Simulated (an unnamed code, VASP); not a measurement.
# Cross-check of CaMoO4 (I4_1/a) between VASP and the unnamed code

One calculation is typed for both programs; each brings its own data sets. How far apart do they land? Of the first pair: The structure shown is the start of the unnamed-code relaxation below; VASP solves that cell, so the two are compared at the walk's first step.

Calculated with the unnamed code; plane waves, with VASP 6.6.1 beside it; PBE0 form with 24.5 % exact exchange.

## Step 1: Starting point

The cell holds 12 atoms: 2 Ca, 2 Mo and 8 O. Its edges and angles: a = 6.745 Å, b = 6.745 Å, c = 6.745 Å, α = 134.6°, β = 134.6°, γ = 66.1°.

Structure file:

```cif
data_structure
_symmetry_space_group_name_H-M 'I4_1/a:1'
_symmetry_Int_Tables_number 88
_cell_length_a 5.2053
_cell_length_b 5.2053
_cell_length_c 11.3050
_cell_angle_alpha 90.000
_cell_angle_beta 90.000
_cell_angle_gamma 90.000
_cell_volume 306.31
loop_
_atom_site_label
_atom_site_type_symbol
_atom_site_symmetry_multiplicity
_atom_site_Wyckoff_symbol
_atom_site_fract_x
_atom_site_fract_y
_atom_site_fract_z
_atom_site_occupancy
Ca1 Ca 4 b 0.00000 0.00000 0.50000 1
Mo1 Mo 4 a 0.00000 0.00000 0.00000 1
O1 O 16 f 0.34804 0.74291 0.41446 1
```

## Step 2: unnamed code: relaxation, PBE0 form with 24.5 % exact exchange

The unnamed code runs on its default PAW (the set named soft_2) files.

The two programs are compared at the cell with which this relaxation starts, whose forces are those of its first step.

input.yaml reads:

```yaml
crystal:
  lattice:
    - [-2.602665485, 2.602665485, 5.65248748]
    - [2.602665485, -2.602665485, 5.65248748]
    - [2.602665486667, 2.602665486667, -5.65248748]
  atoms:
    - { symbol: Ca, position: [0.5, 0.5, 0.0] }
    - { symbol: Ca, position: [0.25, 0.75, 0.5] }
    - { symbol: Mo, position: [0.0, 0.0, 0.0] }
    - { symbol: Mo, position: [0.75, 0.25, 0.5] }
    - { symbol: O, position: [0.157432, 0.762573, 0.091194] }
    - { symbol: O, position: [0.816238, 0.407432, 0.894858] }
    - { symbol: O, position: [0.512573, 0.921379, 0.105142] }
    - { symbol: O, position: [0.671379, 0.066238, 0.908806] }
    - { symbol: O, position: [0.078621, 0.183762, 0.591194] }
    - { symbol: O, position: [0.237427, 0.328621, 0.394858] }
    - { symbol: O, position: [0.592568, 0.487427, 0.408806] }
    - { symbol: O, position: [0.933762, 0.842568, 0.605142] }
basis:
  ecutwfc: 420.0
  ecutrho_ratio: 4
  xc_grid: 2
  fft_grid_basis: typed
  precision: f64
kpoints:
  mp_grid: { grid: [2, 2, 3] }
hamiltonian:
  xc: { exchange: pbe, correlation: pbe, exx: { coeff: 0.245 } }
  pseudopotentials: { kind: paw }
scf:
  max_iter: 100
  occupations: { method: fixed }
relax:
  f_tol: 0.03
  max_steps: 45
output:
  forces: true
checkpoint:
  write: "../host.hrelax.run"
  compress: false
  write_wavefunctions: true
  write_every: 100000
```

On the command line:

```console
$ dft run input.yaml --threads 32 --pin off --max-ram 84787MiB --backend cuda --events-out ev --progress --plain --runs-dir out --max-vram 78GiB
```

Numbers of over 12 decimals in the logs are rounded to 6 here.

Log:

```text
Warning: the atoms were moved onto the symmetric positions of the space group found under crystal.symmetry.tolerance 1.0e-5 (fractional; no operation is sought that the atoms, as they stand in a round, miss by more than twice it, and no atom is moved by as much as it), and the run uses the moved positions. Before a round's move an operation carried an atom to 1.13e-5 Å from where it should land, the largest such dist
Warning: crystal.symmetry: narrowed to the stabiliser of the k-point mesh — unitary ops 8 → 2; excluded 6 operations that carry a point of the 2×2×3 mesh (shift [0, 0, 0]) off the mesh (the run samples exactly the mesh kpoints.mp_grid names, as under crystal.symmetry.detect: false, and its converged state has the mesh's symmetry, not the crystal's; ε∞, the Born charges and the force constants of a linear response (`d
Engine: dft, aarch64-unknown-linux-gnu
Pseudopotentials: kind: paw
Pseudopotential: Ca, paw, valence charge 10, recommended cutoff 420 eV (normal), Ca.paw
Pseudopotential: Mo, paw, valence charge 14, recommended cutoff 420 eV (normal), Mo.paw
Pseudopotential: O, paw, valence charge 6, recommended cutoff 420 eV (normal), O.paw
Functional definition: unnamed
  parameter a_1 = 0.245
  exchange = (1 - a_1)*pbe_x + a_1*exact_x
  correlation = pbe_c
davidson cushion auto → on  (no smearing: the cushion is to keep the highest requested band from converging to the state above it; pin scf.eigensolver.cushion to override)
device memory: the entry about to start is reckoned to put 10.0 GiB on a device that reports 164.5 GiB free (of which the cap on the GPU budget leaves the run 78.0 GiB)
GPU FFT provider: cuFFT
GPU libraries: cuBLAS 13.8.1, cuFFT 12.4.0, cuSOLVER 12.3.2
Crystal: 12 atoms, lattice volume = 153.157 Å³
Basis set: ecut = 420 eV, 3043 PW (Γ), exchange–correlation on 96×96×96 points (8 copies of the dense FFT grid, shifted against one another)
Bands: 60, of which v1, the nominal top of the filled ones, is band 48 counted from 1 (47 counted from 0)
Symmetry: 2 space group operations
k-points: 8 of 12
Non-local potential: Ca, projectors of the file, l = 0: 3, l = 1: 2, l = 2: 2
Non-local potential: Mo, projectors of the file, l = 0: 3, l = 1: 2, l = 2: 2, l = 3: 1
Non-local potential: O, projectors of the file, l = 0: 2, l = 1: 2, l = 2: 1
PAW form: soft (Blöchl's): semilocal exchange-correlation on the pseudo side does not see the compensation charge
PAW frozen core: Ca, regenerated for the run's functional, and the local potential with it (the file was generated under x = pbe(κ = 0.804, μ = 0.219515), c = pbe(β = 0.066725))
PAW frozen core: Mo, regenerated for the run's functional, and the local potential with it (the file was generated under x = pbe(κ = 0.804, μ = 0.219515), c = pbe(β = 0.066725))
PAW frozen core: O, regenerated for the run's functional, and the local potential with it (the file was generated under x = pbe(κ = 0.804, μ = 0.219515), c = pbe(β = 0.066725))
PAW one-centre angular grid: Ca, 110 points (default); XC on 64 Gauss nodes
PAW one-centre angular grid: Mo, 590 points (default); XC on 64 Gauss nodes
PAW one-centre angular grid: O, 110 points (default); XC on 64 Gauss nodes
Initial density: superposition of atomic densities (neutral atoms: chi_scale 0, normalization atom), corrected by the library's trained network
Initial wavefunctions: pseudopotential atomic-orbital guess
GPU buffer pool allocated for 110592 grid points (all kernels)
GPU transforms: local potential and band sums: pruned to the plane-wave sphere, on 45×45×45
Functional: x = pbe(κ = 0.804, μ = 0.219515), c = pbe(β = 0.066725), warm-up for x = 0.755 pbe(κ = 0.804, μ = 0.219515) + 0.245 exact, c = pbe(β = 0.066725)
SCF iter   1: F=—  HF=-18096.012838 eV  |Δ(HF+E_count)|=         —  Δρ=1.61e-3  dr2=1.79e-3  Hψ=2491
preconditioner: auto → none  [insulator: Δε(μ)=3.419 eV  Ē_g=13.399 eV  n_scr=36 (ndim 8)  ℏωp=26.2 eV  f_vac=0.039]
SCF iter   2: F=—  HF=-18096.016546 eV  |Δ(HF+E_count)|=   3.71e-3  Δρ=1.33e-3  dr2=2.97e-3  Hψ=1789
SCF iter   3: F=—  HF=-18096.016440 eV  |Δ(HF+E_count)|=   1.06e-4  Δρ=6.61e-4  dr2=6.14e-4  Hψ=1286
SCF iter   4: F=—  HF=-18096.016640 eV  |Δ(HF+E_count)|=   2.00e-4  Δρ=2.87e-4  dr2=8.60e-5  Hψ=1090
iter 5 solved again at ethr=5.66e-9 eV; its pass at ethr=8.96e-8 eV (dr2=5.43e-6 eV) is discarded
SCF iter   5: F=—  HF=-18096.016697 eV  |Δ(HF+E_count)|=   5.69e-5  Δρ=6.93e-5  dr2=5.24e-6  Hψ=2219
SCF iter   6: F=—  HF=-18096.016702 eV  |Δ(HF+E_count)|=   5.43e-6  Δρ=2.45e-5  dr2=9.28e-7  Hψ=1324
SCF iter   7: F=-18096.016702 eV  HF=-18096.016702 eV  |Δ(HF+E_count)|=   3.91e-8  Δρ=8.90e-6  dr2=7.06e-8  Hψ=1130
SCF 1 converged in 7 iterations: F = -18096.016702 eV  dr2 = 7.06e-8
  greatest PAW one-centre occupation: 0.999 electrons in one spin orbital (limit 2), on the Mo atom at site 3 (counted from 0), in its partial waves of l = 0
[...]
Frozen-core exchange: fock
SCF iter   1: F=—  HF=-18099.421205 eV  |Δ(HF+E_count)|=         —  Δρ=4.26e-6  dr2=1.04e-8  Hψ=1150
SCF iter   2: F=-18099.421205 eV  HF=-18099.421205 eV  |Δ(HF+E_count)|=   3.37e-9  Δρ=1.80e-6  dr2=2.59e-9  Hψ=1258
SCF 7 converged in 2 iterations: F = -18099.421205 eV  dr2 = 2.59e-9
[...]
GPU transforms: local potential and band sums: pruned to the plane-wave sphere, on 45×45×45
Exchange kernel: α = 0.2450, full range, Wigner–Seitz truncation, v(0) = 5191.1795 eV·Å³, q-mesh 2×2×3, nearest image of the exchange supercell L = 12.40 Å, pair-density grid 32×32×32, without the augmentation charges, whose exchange is taken in its separable form by FFT convolution over the k-point mesh (sized by the pseudopotential files, 36×40×30 at the most), smooth part of the exact exchange by density-matrix co
Frozen-core exchange: fock
SCF iter   1: F=—  HF=-18099.422111 eV  |Δ(HF+E_count)|=         —  Δρ=1.42e-4  dr2=2.72e-5  Hψ=1263
preconditioner: auto → none  [insulator: Δε(μ)=5.767 eV  Ē_g=16.534 eV  n_scr=36 (ndim 8)  ℏωp=26.2 eV  f_vac=0.042]
SCF iter   2: F=—  HF=-18099.422106 eV  |Δ(HF+E_count)|=   4.77e-6  Δρ=4.74e-5  dr2=2.37e-6  Hψ=1350
SCF iter   3: F=—  HF=-18099.422117 eV  |Δ(HF+E_count)|=   1.08e-5  Δρ=2.58e-5  dr2=7.52e-7  Hψ=1535
SCF iter   4: F=—  HF=-18099.422117 eV  |Δ(HF+E_count)|=   1.02e-7  Δρ=4.49e-6  dr2=4.61e-8  Hψ=1342
SCF iter   5: F=-18099.422117 eV  HF=-18099.422117 eV  |Δ(HF+E_count)|=   1.60e-7  Δρ=3.89e-6  dr2=2.01e-8  Hψ=1524
SCF 9 converged in 5 iterations: F = -18099.422117 eV  dr2 = 2.01e-8
  Residual-converged pass: ⟨swp⟩=2.6  Hψ=966  notcnv=0  max |occ|·‖R‖ = 2.9e-6 eV (tolerance 2.9e-6 eV)  dr2=2.02e-8  dr2_onsite=7.06e-10  max |Δocc| = 0.0e0
hybrid outer 2: dexx = +1.199e-5 eV, tail = 3.18e-7 eV, Δε = 9.49e-4 eV (about 2.48e-5 eV left of the loop's levels), ΔF = 6.60e-2 eV/Å (tail 9.48e-3)
GPU FFT provider: cuFFT
GPU libraries: cuBLAS 13.8.1, cuFFT 12.4.0, cuSOLVER 12.3.2
GPU buffer pool allocated for 110592 grid points (all kernels)
GPU transforms: local potential and band sums: pruned to the plane-wave sphere, on 45×45×45
Exchange kernel: α = 0.2450, full range, Wigner–Seitz truncation, v(0) = 5191.1795 eV·Å³, q-mesh 2×2×3, nearest image of the exchange supercell L = 12.40 Å, pair-density grid 32×32×32, without the augmentation charges, whose exchange is taken in its separable form by FFT convolution over the k-point mesh (sized by the pseudopotential files, 36×40×30 at the most), smooth part of the exact exchange by density-matrix co
Frozen-core exchange: fock
SCF iter   1: F=—  HF=-18099.422118 eV  |Δ(HF+E_count)|=         —  Δρ=1.04e-5  dr2=8.04e-8  Hψ=1218
SCF iter   2: F=-18099.422118 eV  HF=-18099.422118 eV  |Δ(HF+E_count)|=   2.42e-8  Δρ=1.71e-6  dr2=4.86e-9  Hψ=1335
SCF 10 converged in 2 iterations: F = -18099.422118 eV  dr2 = 4.86e-9
  Residual-converged pass: ⟨swp⟩=3.0  Hψ=994  notcnv=0  max |occ|·‖R‖ = 2.7e-6 eV (tolerance 2.9e-6 eV)  dr2=4.87e-9  dr2_onsite=1.43e-10  max |Δocc| = 0.0e0
hybrid outer 3: dexx = +8.201e-9 eV, tail = 1.01e-8 eV, Δε = 7.94e-5 eV (about 1.72e-5 eV left of the loop's levels), ΔF = 3.44e-3 eV/Å (tail 2.63e-3)
relax step   4: F+E_penalty+E_count = -18099.42211796 eV  Δ(F+E_penalty+E_count) = -9.130e-4 eV  max|allowed force component| = 1.443e-2 eV/Å  Δτ_max = 0.0132 Å  (14 SCF iters, accepted)
hybrid SCF converged: 3 outer / 14 inner (+0 warm-up), last move |dexx| = 8.20e-9 eV, tail = 1.01e-8 eV
Stability not checked: this state was not tested for a lower state beside it, because the functional holds exact exchange (a hybrid, or Hartree-Fock), whose exchange loop this test does not read (fock_operator; see scf.lower_state_search)
Free energy (F): -18099.422118 eV
Frozen-core exchange: fock
Harris-Foulkes:  -18099.422118 eV  (|F-HF|=1.64e-9)
Internal energy: -18099.422118 eV  (E = F + TS)
E sigma→0 (E₀):  -18099.422118 eV
Fermi energy:    5.732454 eV
--- Per-component energies (eV) ---
  E_band       = -955.967378
  E_kinetic    = 2844.973593
  E_local      = -6764.354692  (includes V_loc(G=0)·N_el)
  E_nonlocal   = 778.786607
  E_hartree    = 2333.093968
  E_xc         = -956.949189
  E_vxc        = -1205.999830  (∫ρ·V_xc dr)
  E_exx        = -328.634372  (= α·E_x^exact, valence–valence)
  E_paw        = -9331.961210  (= ΣΔE_a)
  E_vpaw       = -618.312311  (= ΣTr[D̂ρ^β])
  E_aug_tail   = 0.019653  (compensation charges beyond the density's cutoff)
  E_ewald      = -6673.066692
  E_core_change = -1.329784  (= ΣΔE_core)
  E_smearing   = -0.000000  (= −TS)
  E_closure    = 0.000000  (closes the sum)
  Σ components = -18099.422118   (vs F -18099.422118, Δ=-3.64e-12)
--- Forces (eV/Å), atoms counted from 1 ---
  atom   1  Ca     0.00016160    -0.00070666     0.00043704
  atom   2  Ca    -0.00016160     0.00070666    -0.00043704
  atom   3  Mo     0.00131654    -0.00012116    -0.00080134
  atom   4  Mo    -0.00131654     0.00012116     0.00080134
  atom   5  O     -0.00235911    -0.01226932    -0.01430985
  atom   6  O     -0.01074204     0.00248395    -0.01429736
  [... 6 more lines of this table ...]
  max |Σ_I F_I| component: 0.00e0 eV/Å
--- Band table (eV; the first three rows and the last of 8) ---
  k-point 0: bands = ["-58.6655", "-58.6625", "-34.2941", "-34.2759", "-31.6371", "-31.6369", "-31.6277", "-31.6275", "-31.5907", "-31.5467", "-14.3273", "-14.0865", "-14.0862", "-14.0780", "-14.0776"
  k-point 1: bands = ["-58.6647", "-58.6632", "-34.2898", "-34.2804", "-31.6374", "-31.6351", "-31.6337", "-31.6297", "-31.5764", "-31.5550", "-14.3095", "-14.1999", "-14.1820", "-14.0988", "-13.9858"
  k-point 2: bands = ["-58.6647", "-58.6632", "-34.2900", "-34.2805", "-31.6410", "-31.6375", "-31.6310", "-31.6233", "-31.5774", "-31.5560", "-14.3566", "-14.3061", "-14.1706", "-14.0263", "-13.9579"
  k-point 7: bands = ["-58.6640", "-58.6639", "-34.2853", "-34.2852", "-31.6438", "-31.6437", "-31.6218", "-31.6217", "-31.5677", "-31.5675", "-14.3166", "-14.2935", "-14.1680", "-14.1010", "-13.9150"
  guard bands above this table: 6 of the run's 60 bands. The solve was not asked for them (output.publish_guard_bands: true or output.eigenvalues: true publishes all)
--- Relaxed structure (4 steps of the walk, 4 accepted, 0 SCFs on fresh bases) ---
  F+E_penalty+E_count = -18099.42211796 eV   max|allowed force component| = 1.443e-2 eV/Å
  atoms:
    - { symbol: Ca, position: [0.500025, 0.500006, -2.7135191200934416e-5] }
    - { symbol: Ca, position: [0.249975, 0.749994, 0.500027] }
    - { symbol: Mo, position: [-3.21256327285294e-5, -6.881530405496577e-5, -6.238654083497722e-5] }
    - { symbol: Mo, position: [0.750032, 0.250069, 0.500062] }
    - { symbol: O, position: [0.157719, 0.766542, 0.093172] }
    - { symbol: O, position: [0.814540, 0.407720, 0.891151] }
  [... 6 more lines of this table ...]
```

It took 9.6 s on 1 × NVIDIA GB200 (shared by up to 2 runs) with 32 threads of Arm Neoverse V2, shared host; peak memory 1.5 GiB.

Reading the cycles: dr2 is the Hartree energy of the density residual (eV), the measure of convergence; HF is the Harris–Foulkes estimate of the energy, which meets the free energy F at convergence.

[end of part 1 of 2]

[Lines on the potential files, build, host, timing and source positions are cut from VASP's logs without a mark.]

[Logs are printed without paths, hosts, clocks, repeated set-up lines and the standing remarks that a program may print on its own settings, such as how far it seeks lower states.]

[Hosts, paths, dates, database ids (printed as entryN), source tags and the programs' standing remarks are cut or masked in the printed files.]

[VASP runs that did not converge can be left out without a line of their own.]
